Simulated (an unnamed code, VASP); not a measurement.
# Cross-check of PbSe (Clausthalite) between VASP and the unnamed code

Aim: how closely do two programs agree when they are given the same cell, functional and k mesh? The structure shown is the end of the unnamed-code relaxation below.

Main program and level: unnamed code; plane waves, with VASP 6.6.1 beside it; HSE06.

### Step 1. Set-up

It takes space group Fm-3m (No. 225, cubic). Conventional cell: a = 6.170 Å, b = 6.170 Å, c = 6.170 Å, α = 90.00°, β = 90.00°, γ = 90.00°. Pb has 6 Se at 3.09 Å nearest. Nearest to Se lie 6 Pb at 3.09 Å. Farther neighbours and most contacts between anions are not listed.

As a file:

```cif
data_structure
_symmetry_space_group_name_H-M 'P 1'
_symmetry_Int_Tables_number 1
_cell_length_a 4.3631
_cell_length_b 4.3631
_cell_length_c 4.3631
_cell_angle_alpha 60.000
_cell_angle_beta 60.000
_cell_angle_gamma 60.000
_cell_volume 58.73
loop_
_atom_site_label
_atom_site_type_symbol
_atom_site_fract_x
_atom_site_fract_y
_atom_site_fract_z
_atom_site_occupancy
Pb1 Pb 0.00000 0.00000 0.00000 1
Se2 Se 0.50000 0.50000 0.50000 1
```

### Step 2. The unnamed code: relaxation, HSE06

The unnamed code runs on its default PAW (the set named soft_2) files.

This run makes the geometry at which the two programs are then compared.

File input.yaml:

```yaml
crystal:
  lattice:
    - [0.0, 3.1089437897, 3.1089437897]
    - [3.1089437897, 0.0, 3.1089437897]
    - [3.1089437897, 3.1089437897, 0.0]
  atoms:
    - { symbol: Pb, position: [0.0, 0.0, 0.0] }
    - { symbol: Se, position: [0.5, 0.5, 0.5] }
kpoints:
  mp_grid: { grid: [6, 6, 6] }
hamiltonian:
  xc: hse06
scf:
  occupations: { method: gaussian, width: 0.01 }
output:
  forces: true
  stress: true
  eigenvalues: true
relax:
  adjacent_minimum: "off"
  f_tol: 0.001
  max_steps: 60
  cell: { stress_tol: 0.01 }
```

Command:

```bash
$ dft run input.yaml --threads 4 --pin off --max-ram 14336MiB --backend cpu --events-out ev --progress --plain --runs-dir out
```

Numbers of over 12 decimals in the logs are rounded to 6 here.

Output:

```text
Engine: dft, aarch64-unknown-linux-gnu
Pseudopotentials: kind: paw
Pseudopotential: Pb, paw, valence charge 14, recommended cutoff 420 eV (normal), Pb.paw
Pseudopotential: Se, paw, valence charge 16, recommended cutoff 420 eV (normal), Se.paw
Functional definition: HSE06
  parameter a = 0.25
  parameter omega = 0.11/bohr
  exchange = pbe_x - a*pbe_x_sr(omega) + a*exact_x_sr(omega)
  correlation = pbe_c
Crystal: 2 atoms, lattice volume = 60.099 Å³
Basis set: ecut = 420 eV, 1211 PW (Γ), exchange–correlation on 60×60×60 points (8 copies of the dense FFT grid, shifted against one another)
Bands: 19, of which v1, the nominal top of the filled ones, is band 15 counted from 1 (14 counted from 0)
Symmetry: 48 space group operations
Space group: Fm-3m (ITA 225), of the structure as read, at distance tolerance 3.9e-5 Å
k-points: 16 of 216
Non-local potential: Pb, projectors of the file, l = 0: 2, l = 1: 2, l = 2: 2, l = 3: 2
Non-local potential: Se, projectors of the file, l = 0: 2, l = 1: 2, l = 2: 3, l = 3: 1
PAW form: soft (Blöchl's): semilocal exchange-correlation on the pseudo side does not see the compensation charge
PAW frozen core: Pb, regenerated for the run's functional, and the local potential with it (the file was generated under x = pbe(κ = 0.804, μ = 0.219515), c = pbe(β = 0.066725))
PAW frozen core: Se, regenerated for the run's functional, and the local potential with it (the file was generated under x = pbe(κ = 0.804, μ = 0.219515), c = pbe(β = 0.066725))
PAW one-centre angular grid: Pb, 590 points (default); XC on 64 Gauss nodes
PAW one-centre angular grid: Se, 590 points (default); XC on 64 Gauss nodes
Initial density: superposition of atomic densities (neutral atoms: chi_scale 0, normalization atom), corrected by the library's trained network
Initial wavefunctions: pseudopotential atomic-orbital guess
Functional: x = pbe(κ = 0.804, μ = 0.219515), c = pbe(β = 0.066725), warm-up for x = pbe(κ = 0.804, μ = 0.219515) + 0.25 (exact − pbe) at short range (hse, ω = 0.207870 Å⁻¹), c = pbe(β = 0.066725); HSE06 as pw.x's `hse` composes it (authors' and Libxc's form: `xc: wpbeh`)
SCF iter   1: F=—  HF=-17376.625877 eV  |F-HF|=—  |Δ(HF+E_count)|=         —  Δρ=7.21e-4  dr2=2.44e-4  ethr=1.77e-3  ⟨swp⟩=7.9  Hψ=1210  notcnv=0
preconditioner: auto → none  [insulator: Δε(μ)=0.434 eV  Ē_g=15.192 eV  σ=0.010 eV  W_gap=1.00  n_scr=14 (ndim 8)  ℏωp=21.4 eV  f_vac=0.024  D(μ)=0.00/eV (n_scr^D=0)]
SCF iter   2: F=—  HF=-17376.626146 eV  |F-HF|=—  |Δ(HF+E_count)|=   2.69e-4  Δρ=2.83e-4  dr2=5.98e-5  ethr=8.12e-7  ⟨swp⟩=4.6  Hψ=1121  notcnv=0  defer=3
SCF iter   3: F=-17376.626169 eV  HF=-17376.626163 eV  |F-HF|=5.74e-6  |Δ(HF+E_count)|=   1.73e-5  Δρ=1.26e-4  dr2=6.42e-6  ethr=1.99e-7  ⟨swp⟩=3.2  Hψ=630  notcnv=0
SCF 1 stopped early in 3 iterations: F = -17376.626169 eV  dr2 = 6.42e-6
  greatest PAW one-centre occupation: 1.000 electrons in one spin orbital (limit 2), on the Se atom at site 1 (counted from 0), in its partial waves of l = 2
Initial density: handed on by an earlier stage of this run
Initial wavefunctions: those handed on with the density
Functional: x = pbe(κ = 0.804, μ = 0.219515) + 0.25 (exact − pbe) at short range (hse, ω = 0.207870 Å⁻¹), c = pbe(β = 0.066725); HSE06 as pw.x's `hse` composes it (authors' and Libxc's form: `xc: wpbeh`)
Exchange kernel: α = 0.2500, screened, ω = 0.2079 Å⁻¹, Wigner–Seitz truncation, v(0) = 1046.8662 eV·Å³, q-mesh 6×6×6, nearest image of the exchange supercell L = 26.38 Å, pair-density grid 18×18×18, without the augmentation charges, whose exchange is taken in its separable form by FFT convolution over the k-point mesh (sized by the pseudopotential files, 24×24×24 at the most), smooth part of the exact exchange by density-matrix convolution
Frozen-core exchange: fock
SCF iter   1: F=—  HF=-17381.744398 eV  |F-HF|=—  |Δ(HF+E_count)|=         —  Δρ=5.49e-3  dr2=1.89e-2  ethr=2.14e-7  ⟨swp⟩=7.4  Hψ=1617  notcnv=0
preconditioner: auto → none  [insulator: Δε(μ)=0.857 eV  Ē_g=17.001 eV  σ=0.010 eV  W_gap=1.00  n_scr=14 (ndim 8)  ℏωp=21.4 eV  f_vac=0.026  D(μ)=0.00/eV (n_scr^D=0)]
SCF iter   2: F=—  HF=-17381.734897 eV  |F-HF|=—  |Δ(HF+E_count)|=   9.50e-3  Δρ=2.44e-3  dr2=4.02e-3  ethr=2.14e-7  ⟨swp⟩=5.0  Hψ=1202  notcnv=0
SCF iter   3: F=—  HF=-17381.734330 eV  |F-HF|=—  |Δ(HF+E_count)|=   5.68e-4  Δρ=7.57e-4  dr2=1.05e-3  ethr=2.14e-7  ⟨swp⟩=4.0  Hψ=1083  notcnv=0
SCF iter   4: F=—  HF=-17381.740793 eV  |F-HF|=—  |Δ(HF+E_count)|=   6.46e-3  Δρ=7.64e-4  dr2=3.38e-4  ethr=2.14e-7  ⟨swp⟩=4.2  Hψ=1149  notcnv=0
iter 5 solved again at ethr=1.35e-8 eV; its pass at ethr=2.14e-7 eV (dr2=4.04e-6 eV) is discarded
SCF iter   5: F=—  HF=-17381.740682 eV  |F-HF|=—  |Δ(HF+E_count)|=   1.11e-4  Δρ=1.09e-4  dr2=1.34e-5  ethr=1.35e-8  ⟨swp⟩=2.6  Hψ=1399  notcnv=0
[...]
SCF iter   4: F=—  HF=-17381.745766 eV  |F-HF|=—  |Δ(HF+E_count)|=  3.93e-10  Δρ=1.74e-7  dr2=3.41e-11  ethr=1.00e-12  ⟨swp⟩=2.1  Hψ=545  notcnv=0
[...]
SCF 14 converged in 6 iterations: F = -17381.745766 eV  dr2 = 3.53e-13
  Residual-converged pass: ⟨swp⟩=5.0  Hψ=957  notcnv=0  max |occ|·‖R‖ = 9.8e-9 eV (tolerance 1.0e-8 eV)  dr2=2.86e-13  dr2_onsite=8.59e-14  max |Δocc| = 0.0e0
[...]
Frozen-core exchange: fock
[...]
preconditioner: auto → none  [insulator: Δε(μ)=1.486 eV  Ē_g=17.608 eV  σ=0.010 eV  W_gap=1.00  n_scr=14 (ndim 8)  ℏωp=21.7 eV  f_vac=0.024  D(μ)=0.00/eV (n_scr^D=0)]
SCF iter   2: F=—  HF=-17381.745639 eV  |F-HF|=—  |Δ(HF+E_count)|=   4.16e-8  Δρ=1.01e-5  dr2=1.78e-8  ethr=2.20e-10  ⟨swp⟩=3.0  Hψ=749  notcnv=0
iter 3 solved again at ethr=3.28e-12 eV; its pass at ethr=3.73e-11 eV (dr2=9.85e-10 eV) is discarded
SCF iter   3: F=—  HF=-17381.745639 eV  |F-HF|=—  |Δ(HF+E_count)|=   1.11e-8  Δρ=2.98e-6  dr2=8.11e-9  ethr=3.28e-12  ⟨swp⟩=3.1  Hψ=1183  notcnv=0  defer=2
SCF iter   4: F=—  HF=-17381.745639 eV  |F-HF|=—  |Δ(HF+E_count)|=   4.38e-7  Δρ=2.53e-6  dr2=2.58e-9  ethr=3.28e-12  ⟨swp⟩=5.0  Hψ=1204  notcnv=0  defer=52
SCF iter   5: F=-17381.745639 eV  HF=-17381.745639 eV  |F-HF|=2.18e-11  |Δ(HF+E_count)|=   1.04e-8  Δρ=5.25e-7  dr2=5.11e-11  ethr=3.28e-12  ⟨swp⟩=4.9  Hψ=1096  notcnv=0  defer=6
SCF 16 stopped early in 5 iterations: F = -17381.745639 eV  dr2 = 5.11e-11
hybrid outer 1: dexx = +4.537e-7 eV, tail = 1.52e-9 eV
Exchange kernel: α = 0.2500, screened, ω = 0.2079 Å⁻¹, Wigner–Seitz truncation, v(0) = 1046.8568 eV·Å³, q-mesh 6×6×6, nearest image of the exchange supercell L = 26.18 Å, pair-density grid 18×18×18, without the augmentation charges, whose exchange is taken in its separable form by FFT convolution over the k-point mesh (sized by the pseudopotential files, 24×24×24 at the most), smooth part of the exact exchange by density-matrix convolution
Frozen-core exchange: fock
SCF iter   1: F=—  HF=-17381.745639 eV  |F-HF|=—  |Δ(HF+E_count)|=         —  Δρ=5.09e-7  dr2=7.22e-11  ethr=2.53e-11  ⟨swp⟩=11.8  Hψ=1064  notcnv=0
SCF iter   2: F=—  HF=-17381.745639 eV  |F-HF|=—  |Δ(HF+E_count)|=  1.09e-11  Δρ=2.24e-7  dr2=9.56e-12  ethr=1.00e-12  ⟨swp⟩=4.0  Hψ=715  notcnv=0
SCF iter   3: F=—  HF=-17381.745639 eV  |F-HF|=—  |Δ(HF+E_count)|=  7.28e-12  Δρ=5.50e-8  dr2=3.13e-12  ethr=1.00e-12  ⟨swp⟩=2.0  Hψ=544  notcnv=0
SCF iter   4: F=—  HF=-17381.745639 eV  |F-HF|=—  |Δ(HF+E_count)|=  2.18e-11  Δρ=3.92e-8  dr2=9.15e-13  ethr=1.00e-12  ⟨swp⟩=3.3  Hψ=624  notcnv=0
SCF iter   5: F=-17381.745639 eV  HF=-17381.745639 eV  |F-HF|=7.28e-12  |Δ(HF+E_count)|=  7.28e-12  Δρ=8.44e-9  dr2=3.58e-14  ethr=1.00e-12  ⟨swp⟩=2.0  Hψ=544  notcnv=0
SCF 17 converged in 5 iterations: F = -17381.745639 eV  dr2 = 3.58e-14
  Residual-converged pass: ⟨swp⟩=4.4  Hψ=944  notcnv=0  max |occ|·‖R‖ = 9.7e-9 eV (tolerance 1.0e-8 eV)  dr2=6.29e-14  dr2_onsite=9.24e-15  max |Δocc| = 0.0e0
hybrid outer 2: dexx = +2.576e-11 eV, tail = 1.05e-12 eV, Δε = 1.51e-5 eV (about 5.10e-7 eV left of the loop's levels)
relax step   5: F+E_penalty+E_count = -17381.74563949 eV  Δ(F+E_penalty+E_count) = +1.263e-4 eV  max|allowed force component| = 1.026e-29 eV/Å  Δτ_max = 0.0000 Å  P = +0.000 GPa  Ω = 58.732 Å³  stress off target by 8.46e-6 GPa  SCF on the basis re-selected at this cell (its energy is not comparable with the rows above)  (10 SCF iters)
basis re-selected at this cell: Δ(F+E_penalty+E_count) = +1.263e-4 eV, ΔP = +0.000 GPa vs the last step (what re-selecting the basis moved, of the pressure what is left beyond the Pulay correction that the steps carried, after the strain that the cell walked since its last selection, with what the two solves' SCF thresholds leave and, on support functions, any second-order correction that the steps lacked; it is no m [...]
hybrid SCF converged: 2 outer / 10 inner (+0 warm-up), last move |dexx| = 2.58e-11 eV, tail = 1.05e-12 eV
Stability not checked: this state was not tested for a lower state beside it, because the functional holds exact exchange (a hybrid, or Hartree-Fock), whose exchange loop this test does not read (fock_operator; see scf.lower_state_search)
Free energy (F): -17381.745639 eV
Frozen-core exchange: fock
Harris-Foulkes:  -17381.745639 eV  (|F-HF|=7.28e-12)
Internal energy: -17381.745639 eV  (E = F + TS)
E sigma→0 (E₀):  -17381.745639 eV
Fermi energy:    8.740906 eV
--- Per-component energies (eV) ---
  E_band       = -505.486753
  E_kinetic    = 404.088379
  E_local      = -3566.022458  (includes V_loc(G=0)·N_el)
  E_nonlocal   = -246.501712
  E_hartree    = 1659.703729
  E_xc         = -259.757217
  E_vxc        = -184.767302  (∫ρ·V_xc dr)
  E_exx        = -99.512205  (= α·E_x^exact, valence–valence)
  E_paw        = -12285.245388  (= ΣΔE_a)
  E_vpaw       = -32.666132  (= ΣTr[D̂ρ^β])
  E_aug_tail   = -0.000569  (compensation charges beyond the density's cutoff)
  E_ewald      = -2987.758131
  E_core_change = -0.740068  (= ΣΔE_core)
  E_smearing   = -0.000000  (= −TS)
  E_closure    = 0.000000  (closes the sum)
  Σ components = -17381.745639   (vs F -17381.745639, Δ=0.00e0)
--- Forces (eV/Å), atoms counted from 1 ---
  atom   1  Pb    -0.00000000     0.00000000    -0.00000000
  atom   2  Se    -0.00000000     0.00000000     0.00000000
  max |Σ_I F_I| component: 1.95e-29 eV/Å
--- Stress (GPa, compression-positive) ---
        0.000008       0.000000      -0.000000
       -0.000000       0.000008       0.000000
       -0.000000       0.000000       0.000008
  P = ⅓ Tr σ = 0.0000 GPa (0.000 kbar)
--- Band table (eV; the first three rows and the last of 16) ---
  k-point 0: bands = [... 11 lower, 1.6857, 6.2826, 6.2826, 6.2826, 13.7834, 13.7834, 13.7834, 15.5667]
  k-point 1: bands = [... 11 lower, 0.9334, 6.3586, 6.3586, 6.8190, 12.0826, 12.6466, 12.6466, 15.3583]
  k-point 2: bands = [... 11 lower, -0.4121, 6.5575, 6.5575, 7.7040, 10.1605, 11.1798, 11.1798, 16.1549]
  k-point 15: bands = [... 11 lower, -0.0572, 3.3561, 4.2699, 6.5922, 11.8804, 13.3741, 14.5927, 15.6670]
--- Relaxed structure (4 steps of the walk, 4 accepted, 1 SCFs on fresh bases) ---
  F+E_penalty+E_count = -17381.74563949 eV   max|allowed force component| = 1.026e-29 eV/Å   (the final SCF, on the basis selected at the relaxed cell)
  cell:  # Å, volume = 58.7318 Å³
    - [0, 3.085183, 3.085183]
    - [3.085183, 0, 3.085183]
    - [3.085183, 3.085183, 0]
  atoms:
    - { symbol: Pb, position: [0, 0, 0] }
    - { symbol: Se, position: [0.5, 0.5, 0.5] }
```

It took 81 s on 4 threads of Arm Neoverse V1, shared host; peak memory 2 GiB.

In the SCF lines HF is the Harris–Foulkes energy and dr2 the Hartree energy of the density residual, in eV; the loop may stop once dr2 is under the threshold and the program's other checks hold. Hψ counts applications of the Hamiltonian.

(Continued in part 2 of 2.)

[Lines on the potential files, build, host, timing and source positions are cut from VASP's logs without a mark.]

[Logs are printed without paths, hosts, clocks, repeated set-up lines and the standing remarks that a program may print on its own settings, such as how far it seeks lower states.]

[Hosts, paths, dates, database ids (printed as entryN), source tags and the programs' standing remarks are cut or masked in the printed files.]

[VASP runs that did not converge can be left out without a line of their own.]
